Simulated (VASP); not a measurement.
# CaPb3 (Pm-3m) in VASP: electric field gradients with r2SCAN

Aim: the electric field gradients of CaPb3 with r2SCAN.

Everything below comes from runs of VASP 6.6.1. Logs are shortened: lines on timing, memory, paths and dates and some standing lists are left out, and cuts for length are marked.

### 1 The cell of the first run

The structure is cubic, space group Pm-3m (No. 221). Conventional cell: a = 4.918 Å, b = 4.918 Å, c = 4.918 Å, α = 90.00°, β = 90.00°, γ = 90.00°. Ca (site symmetry m-3m) has 12 Pb at 3.48 Å within 4.6 Å. Within 4.6 Å of Pb (site symmetry 4/mmm) lie 4 Ca at 3.48 Å and 8 Pb at 3.48 Å.

### 2 Electric field gradients, r2SCAN

File POSCAR:

```
CaPb3
1.0
    4.9175166200      0.0000000000      0.0000000000
    0.0000000000      4.9175166200      0.0000000000
    0.0000000000      0.0000000000      4.9175166200
Ca Pb
1 3
Direct
    0.0000000000      0.0000000000      0.0000000000
    0.0000000000      0.5000000000      0.5000000000
    0.5000000000      0.5000000000      0.0000000000
    0.5000000000      0.0000000000      0.5000000000
```

File INCAR.step1:

```
ALGO = Normal
EDIFF = 1E-4
ENCUT = 520
GGA = PE
ISMEAR = -1
LASPH = T
LCHARG = F
LREAL = F
LWAVE = T
NBANDS = 34
NELM = 80
PREC = Accurate
SIGMA = 0.08
```

File INCAR.step2:

```
ALGO = Normal
EDIFF = 1E-8
ENCUT = 520
ISIF = 2
ISMEAR = -1
ISTART = 1
LASPH = T
LCHARG = F
LEFG = T
LMIXTAU = T
LREAL = F
LWAVE = F
METAGGA = R2SCAN
NBANDS = 34
NELM = 80
PREC = Accurate
SIGMA = 0.08
```

File KPOINTS:

```
k-points
0
Gamma
  8 8 8
```

Potentials or basis: VASP PAW PBE potentials, release 64 (Ca_sv, Pb_d).

The run is started by

```console
cat potpaw_PBE.64/Ca_sv/POTCAR potpaw_PBE.64/Pb_d/POTCAR > POTCAR
cp INCAR.step1 INCAR
mpirun -np 1 vasp_std > vasp.out
cp INCAR.step2 INCAR
mpirun -np 1 vasp_std > vasp.out
```

OUTCAR:

```text
EDIFF = 1E-8
   ENCUT = 520
   ISIF = 2
   ISMEAR = -1
   ISTART = 1
   LASPH = T
   LREAL = F
   METAGGA = R2SCAN
   NELM = 80
   PREC = Accurate

 ion  position               nearest neighbor table
   1  0.000  0.000  0.000-   2 3.48   3 3.48   4 3.48   2 3.48   4 3.48   2 3.48   3 3.48   2 3.48
                             3 3.48   4 3.48   4 3.48   3 3.48
   2  0.000  0.500  0.500-   1 3.48   3 3.48   4 3.48   1 3.48   3 3.48   1 3.48   4 3.48   1 3.48
                             3 3.48   4 3.48   3 3.48   4 3.48
   3  0.500  0.500  0.000-   1 3.48   2 3.48   4 3.48   2 3.48   4 3.48   1 3.48   4 3.48   4 3.48
                             1 3.48   2 3.48   2 3.48   1 3.48
   4  0.500  0.000  0.500-   1 3.48   2 3.48   3 3.48   1 3.48   3 3.48   2 3.48   3 3.48   3 3.48
                             1 3.48   2 3.48   1 3.48   2 3.48

  LATTYP: Found a simple cubic cell.
 ALAT       =     4.9175166200

  Lattice vectors:

 A1 = (   4.9175166200,   0.0000000000,   0.0000000000)
 A2 = (   0.0000000000,   4.9175166200,   0.0000000000)
 A3 = (   0.0000000000,   0.0000000000,   4.9175166200)

Analysis of symmetry for initial positions (statically):
=====================================================================
 Subroutine PRICEL returns:
 Original cell was already a primitive cell.

 Routine SETGRP: Setting up the symmetry group for a
 simple cubic supercell.

 Subroutine GETGRP returns: Found 48 space group operations
 (whereof 48 operations were pure point group operations)
 out of a pool of 48 trial point group operations.

The static configuration has the point symmetry O_h .

Analysis of symmetry for dynamics (positions and initial velocities):
=====================================================================
 Subroutine PRICEL returns:
 Original cell was already a primitive cell.

 Routine SETGRP: Setting up the symmetry group for a
 simple cubic supercell.

 Subroutine GETGRP returns: Found 48 space group operations
 (whereof 48 operations were pure point group operations)
 out of a pool of 48 trial point group operations.

The dynamic configuration has the point symmetry O_h .

 Subroutine INISYM returns: Found 48 space group operations
 (whereof 48 operations are pure point group operations),
 and found     1 'primitive' translations

----------------------------------------------------------------------------------------

                                     Primitive cell

  volume of cell :     118.9152

  direct lattice vectors                    reciprocal lattice vectors
     4.917516620  0.000000000  0.000000000     0.203354676  0.000000000  0.000000000
     0.000000000  4.917516620  0.000000000     0.000000000  0.203354676  0.000000000
     0.000000000  0.000000000  4.917516620     0.000000000  0.000000000  0.203354676

  length of vectors
     4.917516620  4.917516620  4.917516620     0.203354676  0.203354676  0.203354676

  position of ions in fractional coordinates (direct lattice)
     0.000000000  0.000000000  0.000000000
     0.000000000  0.500000000  0.500000000
     0.500000000  0.500000000  0.000000000
     0.500000000  0.000000000  0.500000000

  ion indices of the primitive-cell ions
   primitive index   ion index
                 1           1
                 2           2
                 3           3
                 4           4

----------------------------------------------------------------------------------------

 KPOINTS: k-points

Automatic generation of k-mesh.
 Grid dimensions read from file:
 generate k-points for:    8    8    8

 Generating k-lattice:

  Cartesian coordinates                     Fractional coordinates (reciprocal lattice)
     0.025419335  0.000000000  0.000000000     0.125000000  0.000000000  0.000000000
     0.000000000  0.025419335  0.000000000     0.000000000  0.125000000  0.000000000
     0.000000000  0.000000000  0.025419335     0.000000000  0.000000000  0.125000000

  Length of vectors
[... 44 lines left out ...]
   NGXF,Y,Z  is equivalent  to a cutoff of  27.05, 27.05, 27.05 a.u.
 SYSTEM =  unknown system
   PREC   = accura    normal or accurate (medium, high low for compatibility)
   ISTART =      1    job   : 0-new  1-cont  2-samecut
   ICHARG =      0    charge: 1-file 2-atom 10-const
   ISPIN  =      1    spin polarized calculation?
   LNONCOLLINEAR =      F non collinear calculations
   LSORBIT =      F    spin-orbit coupling
   LASPH  =      T    aspherical Exc in radial PAW
   ENCUT  =  520.0 eV  38.22 Ry    6.18 a.u.   9.14  9.14  9.14*2*pi/ulx,y,z
   NELM   =     80;   NELMIN=  2; NELMDL=  0     # of ELM steps
   EDIFF  = 0.1E-07   stopping-criterion for ELM
   LREAL  =      F    real-space projection
   EDIFFG = 0.1E-06   stopping-criterion for IOM
   NSW    =      0    number of steps for IOM
   IBRION =     -1    ionic relax: 0-MD 1-quasi-New 2-CG
   NFREE  =      0    steps in history (QN), initial steepest desc. (CG)
   ISIF   =      2    stress and relaxation
   ISYM   =      2    0-nonsym 1-usesym 2-fastsym
   POTIM  = 0.5000    time-step for ionic-motion
   TEBEG  =    0.0;   TEEND  =   0.0 temperature during run
   PSTRESS=    0.0 pullay stress
   NELECT =      52.0000    total number of electrons
   NUPDOWN=      -1.0000    fix difference up-down
   EMIN   =  10.00;   EMAX   =-10.00  energy-range for DOS
   EFERMI =   0.00;   METHOD = LEGACY
   ISMEAR =    -1;   SIGMA  =   0.08  broadening in eV -4-tet -1-fermi 0-gaus
   EFERMI_NEDOS =   21; number of points for ismear=-14 and -15
   IALGO  =     38    algorithm
   IMIX   =      4    mixing-type and parameters
     AMIX     =   0.40;   BMIX     =  1.00
     AMIX_MAG =   1.60;   BMIX_MAG =  1.00
  volume/ion in A,a.u.               =      29.73       200.62
  Fermi-wavevector in a.u.,A,eV,Ry     =   1.242596  2.348167 21.008020  1.544046
  Thomas-Fermi vector in A             =   2.376944
   LORBIT       =      0    0 simple, 1 ext, 2 COOP (PROOUT), +10 PAW based schemes
   METAGGA = R2SCAN    functional components
   LHFCALC =     F    Hartree Fock is set to
   AEXX    =    0.0000 exact exchange contribution
   IVDW    =     0    specifies the selected vdW correction
   LEPSILON=     F    determine dielectric tensor
   LRPA    =     F    only Hartree local field effects (RPA)
 non-spin polarized calculation
  energy-cutoff  :      520.00
  volume of cell :      118.92
 maximum number of plane-waves:      3228
 NGX is ok and might be reduce to    40
   NGX = 19   NGY = 19   NGZ = 19

 number of electron      51.9999984 magnetization

 Free energy of the ion-electron system (eV)
  ---------------------------------------------------
  ext. energy  EPLUGINS =         0.00000000
  ---------------------------------------------------
  free energy    TOTEN  =      -177.47690570 eV

  energy without entropy =     -177.44610500  energy(sigma->0) =     -177.46150535

 E-fermi :   6.4407     XC(G=0): -10.6435

 val. band max:        6.4207725585   @ k =   0.3750   0.2500   0.0000
 cond. band min:       6.4709295719   @ k =   0.5000   0.0000   0.0000
 fundamental gap:      0.0501570134
 Fermi energy:         6.4407448673

 k-point     1 :       0.0000    0.0000    0.0000
  band No.  band energies     occupation
      1     -37.0347      2.00000
      2     -17.1765      2.00000
      3     -17.1765      2.00000
      4     -17.1765      2.00000
      5     -11.2602      2.00000
      6     -11.2602      2.00000
[... 877 lines left out ...]
     33      10.5544      0.00000
     34      11.5347      0.00000

 [... further k-points ...]

------------------------ aborting loop because EDIFF is reached ----------------------------------------

  FORCE on cell =-STRESS in cart. coord.  units (eV):
  Direction    XX          YY          ZZ          XY          YZ          ZX
  --------------------------------------------------------------------------------------
  -------------------------------------------------------------------------------------
  Total        0.0200494      0.0200494      0.0200494      0.0000000     -0.0000000      0.0000000
  in kB        0.2701312      0.2701312      0.2701312      0.0000000     -0.0000000      0.0000000
  external PRESSURE =       0.2701312 kB  Pullay stress =       0.0000000 kB

 VOLUME and BASIS-vectors are now :
 -----------------------------------------------------------------------------
  energy-cutoff  :      520.00
  volume of cell :      118.92
      direct lattice vectors                 reciprocal lattice vectors
     4.917516620  0.000000000  0.000000000     0.203354676  0.000000000  0.000000000
     0.000000000  4.917516620  0.000000000     0.000000000  0.203354676  0.000000000
     0.000000000  0.000000000  4.917516620     0.000000000  0.000000000  0.203354676

 POSITION                                       TOTAL-FORCE (eV/Angst)
 -----------------------------------------------------------------------------------
      0.00000      0.00000      0.00000         0.000000      0.000000      0.000000
      0.00000      2.45876      2.45876         0.000000      0.000000      0.000000
      2.45876      2.45876      0.00000         0.000000      0.000000      0.000000
      2.45876      0.00000      2.45876         0.000000      0.000000      0.000000
 -----------------------------------------------------------------------------------
    total drift:                               -0.000000     -0.000000     -0.000000

  FREE ENERGIE OF THE ION-ELECTRON SYSTEM (eV)
  ---------------------------------------------------
  free  energy   TOTEN  =      -177.4769057049 eV

  energy  without entropy=     -177.4461049961  energy(sigma->0) =     -177.46150535

 Electric field gradients (V/A^2)
---------------------------------------------------------------------
 ion       V_xx      V_yy      V_zz      V_xy      V_xz      V_yz
---------------------------------------------------------------------
   1       0.000     0.000    -0.000     0.000    -0.000     0.000
   2     275.082  -137.541  -137.541     0.000     0.000     0.000
   3    -137.541  -137.541   275.082    -0.000    -0.000    -0.000
   4    -137.541   275.082  -137.541     0.000    -0.000    -0.000
---------------------------------------------------------------------

 Electric field gradients after diagonalization (V/A^2)
 (convention: |V_zz| > |V_xx| > |V_yy|)
----------------------------------------------------------------------
 ion       V_xx      V_yy      V_zz     asymmetry (V_yy - V_xx)/ V_zz
----------------------------------------------------------------------
   1      -0.000     0.000     0.000       1.676
   2    -137.541  -137.541   275.082       0.000
   3    -137.541  -137.541   275.082       0.000
   4    -137.541  -137.541   275.082       0.000
----------------------------------------------------------------------

           NMR quadrupolar parameters

 Cq : quadrupolar parameter    Cq=e*Q*V_zz/h
 eta: asymmetry parameters     (V_yy - V_xx)/ V_zz
 Q  : nuclear electric quadrupole moment in mb (millibarn)
----------------------------------------------------------------------
 ion       Cq(MHz)       eta       Q (mb)
----------------------------------------------------------------------
   1       0.000       1.676       1.000
   2       0.665       0.000       1.000
   3       0.665       0.000       1.000
   4       0.665       0.000       1.000
----------------------------------------------------------------------
```

Wall time 9.1 min (1 thread of Intel Xeon Platinum 8259CL at 2.50GHz (Skylake/Cascade Lake), shared host); peak memory 0.33 GiB.

Results:

```
Free energy                             : -177.4769 eV
Pressure                                : 0.0 GPa
Band gap on the k mesh                  : zero (bands 26 and 27 overlap by 2.39 eV)
Largest electric field gradient by atom : Ca -0.0; Pb +275.1 V/Å²
```

Electric field gradients, principal values (V/Å²):
| atom | least | middle | greatest (by size) |
| --- | --- | --- | --- |
| 1 Ca | 0.000 | 0.000 | 0.000 |
| 2 Pb | -137.541 | -137.541 | 275.082 |
| 3 Pb | -137.541 | -137.541 | 275.082 |
| 4 Pb | -137.541 | -137.541 | 275.082 |

Caveat: without QUAD_EFG the Cq values of the log hold for a quadrupole moment of 1 mb, not for the nuclei; the PAW data sets were made with another functional, which shifts forces and pressure a little; spin-orbit coupling is left out, which moves the levels of the heavy elements.
